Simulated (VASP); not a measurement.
# NiPt (P4/mmm) in VASP: single point with PBEsol

Aim: the single point of NiPt with PBEsol.

All numbers are computed with VASP 6.6.1; they aren't measurements. Logs are shortened: lines on timing, memory, paths and dates and some standing lists are left out, and cuts for length are marked.

## 1. The cell of the first run

The structure is tetragonal, space group P4/mmm (No. 123). Conventional cell: a = 2.710 Å, b = 2.710 Å, c = 3.578 Å, α = 90.00°, β = 90.00°, γ = 90.00°. Ni (site symmetry 4/mmm) has 8 Pt at 2.62 Å and 6 Ni at 2.71 to 3.58 Å within 3.6 Å. Within 3.6 Å of Pt (site symmetry 4/mmm) lie 8 Ni at 2.62 Å and 6 Pt at 2.71 to 3.58 Å.

## 2. Single point, PBEsol

Contents of INCAR:

```
PREC = Accurate ; ENCUT = 690
EDIFF = 1E-6 ; ISMEAR = -1
SIGMA = 0.1 ; LREAL = False
LASPH = True ; NELM = 120
ALGO = Normal ; ISIF = 2
LWAVE = False ; LCHARG = False
GGA = PS ; NBANDS = 44
GGA_COMPAT = False
```

Contents of KPOINTS:

```
regular mesh
0
Gamma
  10 10 4
```

Contents of POSCAR:

```
NiPt
1.0
    2.7099400000      0.0000000000      0.0000000000
    0.0000000000      2.7099400000      0.0000000000
    0.0000000000      0.0000000000      7.1566400000
Ni Pt
2 2
Direct
    0.5000000000      0.5000000000      0.2500000000
    0.5000000000      0.5000000000      0.7500000000
    0.0000000000      0.0000000000      0.0000000000
    0.0000000000      0.0000000000      0.5000000000
```

Potentials or basis: VASP PAW PBE potentials, release 64 (Ni_sv_GW, Pt_sv_GW).

The run is started by

```bash
> cat potpaw_PBE.64/Ni_sv_GW/POTCAR potpaw_PBE.64/Pt_sv_GW/POTCAR > POTCAR
> mpirun -np 1 vasp_std > vasp.out
```

OUTCAR:

```text
PREC = Accurate
   ENCUT = 690
   EDIFF = 1E-6
   ISMEAR = -1
   LREAL = False
   LASPH = True
   NELM = 120
   ISIF = 2
   GGA = PS

 ion  position               nearest neighbor table
   1  0.500  0.500  0.250-   3 2.62   4 2.62   3 2.62   4 2.62   3 2.62   4 2.62   3 2.62   4 2.62

   2  0.500  0.500  0.750-   3 2.62   4 2.62   3 2.62   4 2.62   3 2.62   4 2.62   3 2.62   4 2.62

   3  0.000  0.000  0.000-   1 2.62   2 2.62   1 2.62   2 2.62   1 2.62   2 2.62   1 2.62   2 2.62

   4  0.000  0.000  0.500-   1 2.62   2 2.62   1 2.62   2 2.62   1 2.62   2 2.62   1 2.62   2 2.62

  LATTYP: Found a simple tetragonal cell.
 ALAT       =     2.7099400000
 C/A-ratio  =     2.6408850380

  Lattice vectors:

 A1 = (   2.7099400000,   0.0000000000,   0.0000000000)
 A2 = (   0.0000000000,   2.7099400000,   0.0000000000)
 A3 = (   0.0000000000,   0.0000000000,   7.1566400000)

Analysis of symmetry for initial positions (statically):
=====================================================================
 Subroutine PRICEL returns following result:

  LATTYP: Found a simple tetragonal cell.
 ALAT       =     2.7099400000
 C/A-ratio  =     1.3204425190

  Lattice vectors:

 A1 = (   2.7099400000,   0.0000000000,   0.0000000000)
 A2 = (   0.0000000000,   2.7099400000,   0.0000000000)
 A3 = (   0.0000000000,   0.0000000000,   3.5783200000)

   2 primitive cells build up your supercell.

 Routine SETGRP: Setting up the symmetry group for a
 simple tetragonal supercell.

 Subroutine GETGRP returns: Found 16 space group operations
 (whereof 16 operations were pure point group operations)
 out of a pool of 16 trial point group operations.

The static configuration has the point symmetry D_4h.

Analysis of symmetry for dynamics (positions and initial velocities):
=====================================================================
 Subroutine PRICEL returns following result:

  LATTYP: Found a simple tetragonal cell.
 ALAT       =     2.7099400000
 C/A-ratio  =     1.3204425190

  Lattice vectors:

 A1 = (   2.7099400000,   0.0000000000,   0.0000000000)
 A2 = (   0.0000000000,   2.7099400000,   0.0000000000)
 A3 = (   0.0000000000,   0.0000000000,   3.5783200000)

   2 primitive cells build up your supercell.

 Routine SETGRP: Setting up the symmetry group for a
 simple tetragonal supercell.

 Subroutine GETGRP returns: Found 16 space group operations
 (whereof 16 operations were pure point group operations)
 out of a pool of 16 trial point group operations.

The dynamic configuration has the point symmetry D_4h.

 Subroutine INISYM returns: Found 16 space group operations
 (whereof 16 operations are pure point group operations),
 and found     2 'primitive' translations

----------------------------------------------------------------------------------------

                                     Primitive cell

  volume of cell :      26.2784

  direct lattice vectors                    reciprocal lattice vectors
     2.709940000  0.000000000  0.000000000     0.369011860  0.000000000  0.000000000
     0.000000000  2.709940000  0.000000000     0.000000000  0.369011860  0.000000000
     0.000000000  0.000000000  3.578320000     0.000000000  0.000000000  0.279460753

  length of vectors
     2.709940000  2.709940000  3.578320000     0.369011860  0.369011860  0.279460753

  position of ions in fractional coordinates (direct lattice)
     0.500000000  0.500000000  0.500000000
     0.000000000  0.000000000  0.000000000

  ion indices of the primitive-cell ions
   primitive index   ion index
                 1           1
                 2           3

----------------------------------------------------------------------------------------

 KPOINTS: regular mesh

Automatic generation of k-mesh.
 Grid dimensions read from file:
 generate k-points for:   10   10    4

 Generating k-lattice:

  Cartesian coordinates                     Fractional coordinates (reciprocal lattice)
     0.036901186  0.000000000  0.000000000     0.100000000  0.000000000  0.000000000
     0.000000000  0.036901186  0.000000000     0.000000000  0.100000000  0.000000000
     0.000000000  0.000000000  0.034932594     0.000000000  0.000000000  0.250000000

  Length of vectors
     0.036901186  0.036901186  0.034932594

  Shift w.r.t. Gamma in fractional coordinates (k-lattice)
     0.000000000  0.000000000  0.000000000

 Subroutine IBZKPT returns following result:
 ===========================================

 Found     63 irreducible k-points:

 Following reciprocal coordinates:
            Coordinates               Weight
  0.000000  0.000000  0.000000      1.000000
  0.100000  0.000000  0.000000      4.000000
  0.200000  0.000000  0.000000      4.000000
  0.300000  0.000000  0.000000      4.000000
  0.400000  0.000000  0.000000      4.000000
  0.500000  0.000000  0.000000      2.000000
[... 16 lines left out ...]
  0.100000  0.000000  0.250000      8.000000
  0.200000  0.000000  0.250000      8.000000
 [... further k-points ...]
   k-points           NKPTS =     63   k-points in BZ     NKDIM =     63   number of bands    NBANDS=     44
   number of dos      NEDOS =    301   number of ions     NIONS =      4
   total plane-waves  NPLWV =  36864
   dimension x,y,z NGX =    24 NGY =   24 NGZ =   64
   dimension x,y,z NGXF=    48 NGYF=   48 NGZF=  128
   ions per type =               2   2
   NGX,Y,Z   is equivalent  to a cutoff of  14.72, 14.72, 14.87 a.u.
   NGXF,Y,Z  is equivalent  to a cutoff of  29.45, 29.45, 29.73 a.u.
 SYSTEM =  unknown system
   PREC   = accura    normal or accurate (medium, high low for compatibility)
   ISTART =      0    job   : 0-new  1-cont  2-samecut
   ICHARG =      2    charge: 1-file 2-atom 10-const
   ISPIN  =      1    spin polarized calculation?
   LNONCOLLINEAR =      F non collinear calculations
   LSORBIT =      F    spin-orbit coupling
   LASPH  =      T    aspherical Exc in radial PAW
   ENCUT  =  690.0 eV  50.71 Ry    7.12 a.u.   5.80  5.80 15.33*2*pi/ulx,y,z
   NELM   =    120;   NELMIN=  2; NELMDL= -5     # of ELM steps
   EDIFF  = 0.1E-05   stopping-criterion for ELM
   LREAL  =      F    real-space projection
   EDIFFG = 0.1E-04   stopping-criterion for IOM
   NSW    =      0    number of steps for IOM
   IBRION =     -1    ionic relax: 0-MD 1-quasi-New 2-CG
   NFREE  =      0    steps in history (QN), initial steepest desc. (CG)
   ISIF   =      2    stress and relaxation
   ISYM   =      2    0-nonsym 1-usesym 2-fastsym
   POTIM  = 0.5000    time-step for ionic-motion
   TEBEG  =    0.0;   TEEND  =   0.0 temperature during run
   PSTRESS=    0.0 pullay stress
   NELECT =      72.0000    total number of electrons
   NUPDOWN=      -1.0000    fix difference up-down
   EMIN   =  10.00;   EMAX   =-10.00  energy-range for DOS
   EFERMI =   0.00;   METHOD = LEGACY
   ISMEAR =    -1;   SIGMA  =   0.10  broadening in eV -4-tet -1-fermi 0-gaus
   EFERMI_NEDOS =   21; number of points for ismear=-14 and -15
   IALGO  =     38    algorithm
   IMIX   =      4    mixing-type and parameters
     AMIX     =   0.40;   BMIX     =  1.00
     AMIX_MAG =   1.60;   BMIX_MAG =  1.00
  volume/ion in A,a.u.               =      13.14        88.67
  Fermi-wavevector in a.u.,A,eV,Ry     =   1.818205  3.435909 44.979079  3.305869
  Thomas-Fermi vector in A             =   2.875248
   LORBIT       =      0    0 simple, 1 ext, 2 COOP (PROOUT), +10 PAW based schemes
   GGA     = PS    functional components
   LHFCALC =     F    Hartree Fock is set to
   AEXX    =    0.0000 exact exchange contribution
   IVDW    =     0    specifies the selected vdW correction
   LEPSILON=     F    determine dielectric tensor
   LRPA    =     F    only Hartree local field effects (RPA)
 non-spin polarized calculation
  energy-cutoff  :      690.00
  volume of cell :       52.56
 maximum number of plane-waves:      2200
 NGX is ok and might be reduce to    24
   NGX = 11   NGY = 11   NGZ = 31

 number of electron      72.0000035 magnetization

 Free energy of the ion-electron system (eV)
  ---------------------------------------------------
  ext. energy  EPLUGINS =         0.00000000
  ---------------------------------------------------
  free energy    TOTEN  =       -28.43740010 eV

  energy without entropy =      -28.17423548  energy(sigma->0) =      -28.30581779

 E-fermi :   9.1333     XC(G=0): -14.0995

 val. band max:        9.1318397050   @ k =   0.2000   0.0000   0.0000
 cond. band min:       9.1396512995   @ k =   0.2000   0.0000   0.2500
 fundamental gap:      0.0078115945
 Fermi energy:         9.1332534652

 k-point     1 :       0.0000    0.0000    0.0000
  band No.  band energies     occupation
      1     -93.5378      2.00000
      2     -93.5378      2.00000
      3     -89.6044      2.00000
      4     -89.6043      2.00000
      5     -54.1332      2.00000
      6     -54.1328      2.00000
[... 36 lines left out ...]
     43      20.8147      0.00000
     44      24.9418      0.00000

 k-point     2 :       0.1000    0.0000    0.0000
  band No.  band energies     occupation
      1     -93.5377      2.00000
      2     -93.5375      2.00000
      3     -89.6030      2.00000
      4     -89.6029      2.00000
      5     -54.1327      2.00000
      6     -54.1326      2.00000
[... 36 lines left out ...]
     43      21.3076      0.00000
     44      23.5091      0.00000

 k-point     3 :       0.2000    0.0000    0.0000
  band No.  band energies     occupation
      1     -93.5370      2.00000
      2     -93.5365      2.00000
      3     -89.5993      2.00000
      4     -89.5990      2.00000
      5     -54.1318      2.00000
      6     -54.1314      2.00000
[... 36 lines left out ...]
     43      20.8086      0.00000
     44      20.9791      0.00000

 k-point     4 :       0.3000    0.0000    0.0000
  band No.  band energies     occupation
      1     -93.5357      2.00000
      2     -93.5354      2.00000
      3     -89.5945      2.00000
      4     -89.5942      2.00000
      5     -54.1308      2.00000
      6     -54.1296      2.00000
[... 882 lines left out ...]
     43      21.2610      0.00000
     44      24.3069      0.00000

 k-point    23 :       0.1000    0.0000    0.2500
  band No.  band energies     occupation
      1     -93.5376      2.00000
      2     -93.5375      2.00000
      3     -89.6029      2.00000
      4     -89.6029      2.00000
      5     -54.1326      2.00000
      6     -54.1326      2.00000
[... 36 lines left out ...]
     43      21.7249      0.00000
     44      22.2093      0.00000

 k-point    24 :       0.2000    0.0000    0.2500
  band No.  band energies     occupation
      1     -93.5368      2.00000
      2     -93.5365      2.00000
      3     -89.5992      2.00000
      4     -89.5990      2.00000
      5     -54.1317      2.00000
      6     -54.1314      2.00000
[... 36 lines left out ...]
     43      21.6437      0.00000
     44      22.5557      0.00000

 [... further k-points ...]

------------------------ aborting loop because EDIFF is reached ----------------------------------------

  FORCE on cell =-STRESS in cart. coord.  units (eV):
  Direction    XX          YY          ZZ          XY          YZ          ZX
  --------------------------------------------------------------------------------------
  -------------------------------------------------------------------------------------
  Total       -2.3648176     -2.3648176     -2.3067201      0.0000000      0.0000000      0.0000000
  in kB      -72.0907771    -72.0907771    -70.3196908      0.0000000      0.0000000      0.0000000
  external PRESSURE =     -71.5004150 kB  Pullay stress =       0.0000000 kB

 VOLUME and BASIS-vectors are now :
 -----------------------------------------------------------------------------
  energy-cutoff  :      690.00
  volume of cell :       52.56
      direct lattice vectors                 reciprocal lattice vectors
     2.709940000  0.000000000  0.000000000     0.369011860  0.000000000  0.000000000
     0.000000000  2.709940000  0.000000000     0.000000000  0.369011860  0.000000000
     0.000000000  0.000000000  7.156640000     0.000000000  0.000000000  0.139730376

 POSITION                                       TOTAL-FORCE (eV/Angst)
 -----------------------------------------------------------------------------------
      1.35497      1.35497      1.78916        -0.000000     -0.000000     -0.000000
      1.35497      1.35497      5.36748        -0.000000     -0.000000     -0.000000
      0.00000      0.00000      0.00000         0.000000      0.000000     -0.000000
      0.00000      0.00000      3.57832         0.000000      0.000000      0.000000
 -----------------------------------------------------------------------------------
    total drift:                                0.000000     -0.000000     -0.000000

  FREE ENERGIE OF THE ION-ELECTRON SYSTEM (eV)
  ---------------------------------------------------
  free  energy   TOTEN  =       -28.4374000982 eV

  energy  without entropy=      -28.1742354791  energy(sigma->0) =      -28.30581779
```

Wall time 2.5 min (1 thread of Intel Xeon 6975P-C (Granite Rapids), shared host); peak memory 0.35 GiB.

What came out:

* Free energy: -28.4374 eV
* Pressure: -7.2 GPa
* Band gap on the k mesh: zero (bands 36 and 37 overlap by 1.23 eV)

Caveat: the cell stands under tension; the PAW data sets were made with another functional, which shifts forces and pressure a little; spin-orbit coupling is left out, which moves the levels of the heavy elements.
